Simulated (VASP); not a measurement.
# Ti3Ag (P4/mmm) in VASP: further runs, part 2 of 2

VASP 6.6.1. The steps go on from the part before.

## (4) Single point, PBEsol

This run uses another cell than the first one, of 17.73 Å³/atom.

File INCAR:

```
PREC = Accurate ; ENCUT = 520
EDIFF = 1E-6 ; ISMEAR = -1
SIGMA = 0.05 ; LREAL = F
LASPH = T ; NELM = 80
ALGO = Normal ; ISIF = 2
LWAVE = F ; LCHARG = T
GGA = PS ; LELF = T
LVHAR = T ; NBANDS = 32
```

File KPOINTS:

```
regular mesh
0
Gamma
  9 9 9
```

File POSCAR:

```
Ti3Ag
1.0
    4.0988070000      0.0000000000      0.0000000000
    0.0000000000      4.0988070000      0.0000000000
    0.0000000000      0.0000000000      4.2217712100
Ti Ag
3 1
Direct
    0.5000000000      0.5000000000      0.0000000000
    0.5000000000      0.0000000000      0.5000000000
    0.0000000000      0.5000000000      0.5000000000
    0.0000000000      0.0000000000      0.0000000000
```

Potentials or basis: VASP PAW PBE potentials, release 64 (Ti_sv, Ag).

Run with:

```
$ cat potpaw_PBE.64/Ti_sv/POTCAR potpaw_PBE.64/Ag/POTCAR > POTCAR
$ mpirun -np 1 vasp_std > vasp.out
```

OUTCAR:

```text
PREC = Accurate
   ENCUT = 520
   EDIFF = 1E-6
   ISMEAR = -1
   LREAL = F
   LASPH = T
   NELM = 80
   ISIF = 2
   GGA = PS

 ion  position               nearest neighbor table
   1  0.500  0.500  0.000-   4 2.90   4 2.90   4 2.90   4 2.90
   2  0.500  0.000  0.500-   3 2.90   3 2.90   3 2.90   3 2.90   4 2.94   4 2.94   4 2.94   4 2.94

   3  0.000  0.500  0.500-   2 2.90   2 2.90   2 2.90   2 2.90   4 2.94   4 2.94   4 2.94   4 2.94

   4  0.000  0.000  0.000-   1 2.90   1 2.90   1 2.90   1 2.90   3 2.94   2 2.94   3 2.94   3 2.94
                             3 2.94   2 2.94   2 2.94   2 2.94

  LATTYP: Found a simple tetragonal cell.
 ALAT       =     4.0988070000
 C/A-ratio  =     1.0300000000

  Lattice vectors:

 A1 = (   4.0988070000,   0.0000000000,   0.0000000000)
 A2 = (   0.0000000000,   4.0988070000,   0.0000000000)
 A3 = (   0.0000000000,   0.0000000000,   4.2217712100)

Analysis of symmetry for initial positions (statically):
=====================================================================
[... 172 lines left out ...]

  energy without entropy =      -27.86736200  energy(sigma->0) =      -27.90183913

 E-fermi :   7.8965     XC(G=0): -11.7082

 val. band max:        7.8928534954   @ k =   0.4444   0.3333   0.4444
 cond. band min:       7.9015505083   @ k =   0.2222   0.1111   0.3333
 fundamental gap:      0.0086970129
 Fermi energy:         7.8964702668

 k-point     1 :       0.0000    0.0000    0.0000
  band No.  band energies     occupation
      1     -48.6896      2.00000
      2     -48.5884      2.00000
      3     -48.5472      2.00000
      4     -25.1816      2.00000
      5     -25.1721      2.00000
      6     -25.1721      2.00000
[... 829 lines left out ...]
     31      10.0347      0.00000
     32      10.1971      0.00000

 [... further k-points ...]

------------------------ aborting loop because EDIFF is reached ----------------------------------------

  FORCE on cell =-STRESS in cart. coord.  units (eV):
  Direction    XX          YY          ZZ          XY          YZ          ZX
  --------------------------------------------------------------------------------------
  -------------------------------------------------------------------------------------
  Total       -3.4029095     -3.4029095     -4.0451694      0.0000000     -0.0000000      0.0000000
  in kB      -76.8690206    -76.8690206    -91.3771616      0.0000000     -0.0000000      0.0000000
  external PRESSURE =     -81.7050676 kB  Pullay stress =       0.0000000 kB

 VOLUME and BASIS-vectors are now :
 -----------------------------------------------------------------------------
  energy-cutoff  :      520.00
  volume of cell :       70.93
      direct lattice vectors                 reciprocal lattice vectors
     4.098807000  0.000000000  0.000000000     0.243973429  0.000000000  0.000000000
     0.000000000  4.098807000  0.000000000     0.000000000  0.243973429  0.000000000
     0.000000000  0.000000000  4.221771210     0.000000000  0.000000000  0.236867407

 POSITION                                       TOTAL-FORCE (eV/Angst)
 -----------------------------------------------------------------------------------
      2.04940      2.04940      0.00000         0.000000      0.000000      0.000000
      2.04940      0.00000      2.11089         0.000000      0.000000      0.000000
      0.00000      2.04940      2.11089         0.000000      0.000000      0.000000
      0.00000      0.00000      0.00000         0.000000      0.000000      0.000000
 -----------------------------------------------------------------------------------
    total drift:                                0.000000      0.000000     -0.000000

  FREE ENERGIE OF THE ION-ELECTRON SYSTEM (eV)
  ---------------------------------------------------
  free  energy   TOTEN  =       -27.9363162627 eV

  energy  without entropy=      -27.8673620036  energy(sigma->0) =      -27.90183913
```

OSZICAR:

```text
N       E                     dE             d eps       ncg     rms          rms(c)
DAV:   1     0.575791137359E+03    0.57579E+03   -0.23103E+04  4840   0.174E+03
DAV:   2     0.315362389023E+02   -0.54425E+03   -0.52716E+03  4928   0.523E+02
DAV:   3    -0.267396011956E+02   -0.58276E+02   -0.56328E+02  7992   0.148E+02
DAV:   4    -0.322983164086E+02   -0.55587E+01   -0.54561E+01  7016   0.429E+01
DAV:   5    -0.325852963070E+02   -0.28698E+00   -0.28679E+00  6656   0.819E+00    0.159E+01
DAV:   6    -0.280086083534E+02    0.45767E+01   -0.17719E+01  5712   0.339E+01    0.481E+00
DAV:   7    -0.281340670012E+02   -0.12546E+00   -0.21793E+00  7352   0.130E+01    0.458E+00
DAV:   8    -0.279538982814E+02    0.18017E+00   -0.10146E+00  7152   0.687E+00    0.273E+00
DAV:   9    -0.279371322636E+02    0.16766E-01   -0.25058E-01  6328   0.420E+00    0.171E+00
DAV:  10    -0.279365375585E+02    0.59471E-03   -0.66669E-02  5648   0.263E+00    0.251E-01
DAV:  11    -0.279359580015E+02    0.57956E-03   -0.12584E-02  6952   0.727E-01    0.139E-01
DAV:  12    -0.279362715162E+02   -0.31351E-03   -0.93175E-04  6616   0.205E-01    0.706E-02
DAV:  13    -0.279363152230E+02   -0.43707E-04   -0.26624E-04  6816   0.152E-01    0.208E-02
DAV:  14    -0.279363174030E+02   -0.21800E-05   -0.37036E-05  6608   0.584E-02    0.154E-02
DAV:  15    -0.279363162123E+02    0.11908E-05   -0.10220E-05  5840   0.278E-02    0.356E-03
DAV:  16    -0.279363162627E+02   -0.50371E-07   -0.58256E-07  3416   0.734E-03
   1 F= -.27936316E+02 E0= -.27901839E+02  d E =-.689543E-01
```

stdout:

```text
POSCAR found type information on POSCAR TiAg
 POSCAR found :  2 types and       4 ions
 scaLAPACK will be used
 -----------------------------------------------------------------------------
|                                                                             |
|                                                                             |
|     You enforced a specific xc type in the INCAR file but a different       |
|     I HOPE YOU KNOW WHAT YOU ARE DOING!                                     |
|                                                                             |
 -----------------------------------------------------------------------------

 LDA part: xc-table for (Slater+PW92), standard interpolation
 POSCAR, INCAR and KPOINTS ok, starting setup
 FFT: planning ... GRIDC
 FFT: planning ... GRID_SOFT
 FFT: planning ... GRID
 WAVECAR not read
 entering main loop
```

Wall time 1.9 min (1 thread of AMD EPYC 7R13 (Zen 3), shared host); peak memory 0.24 GiB.

What came out:

```
Free energy            : -27.9363 eV
Pressure               : -8.2 GPa
Band gap on the k mesh : zero (an odd number of electrons rules out a gap without spin polarisation)
```

Stress tensor (GPa, compression positive):
```
-7.69  0.00  0.00
 0.00 -7.69  0.00
 0.00  0.00 -9.14
```

Levels at points of the mesh, in eV from the Fermi level:
```
           k point  band 20  band 21  band 22  band 23  band 24  band 25  band 26  band 27  band 28  band 29
(0.00, 0.00, 0.00)    -0.51    -0.48    -0.48    -0.17    -0.01     2.02     2.18     2.19     2.19     2.53
```

Caveat: the cell stands under tension; the PAW data sets were made with another functional, which shifts forces and pressure a little.

## (5) The runs side by side

```csv
cell,gap on the mesh (eV),pressure (GPa)
"a = 4.099, b = 4.099, c = 4.140 Å, 4 atoms",none,-6.3
"a = 4.099, b = 4.099, c = 4.181 Å, 4 atoms",none,-7.3
"a = 4.099, b = 4.099, c = 4.222 Å, 4 atoms",none,-8.2
```

Alike in all rows: task single point; level PBEsol; potentials or basis VASP PAW PBE potentials, release 64 (Ti_sv, Ag); no spin polarisation; k mesh 9 × 9 × 9; cutoff (eV) 520; smearing fermi-dirac 0.05 eV.

Caveats: the cell stands under tension; the PAW data sets were made with another functional, which shifts forces and pressure a little.

Absolute energies hang on the potentials; compare differences alone.
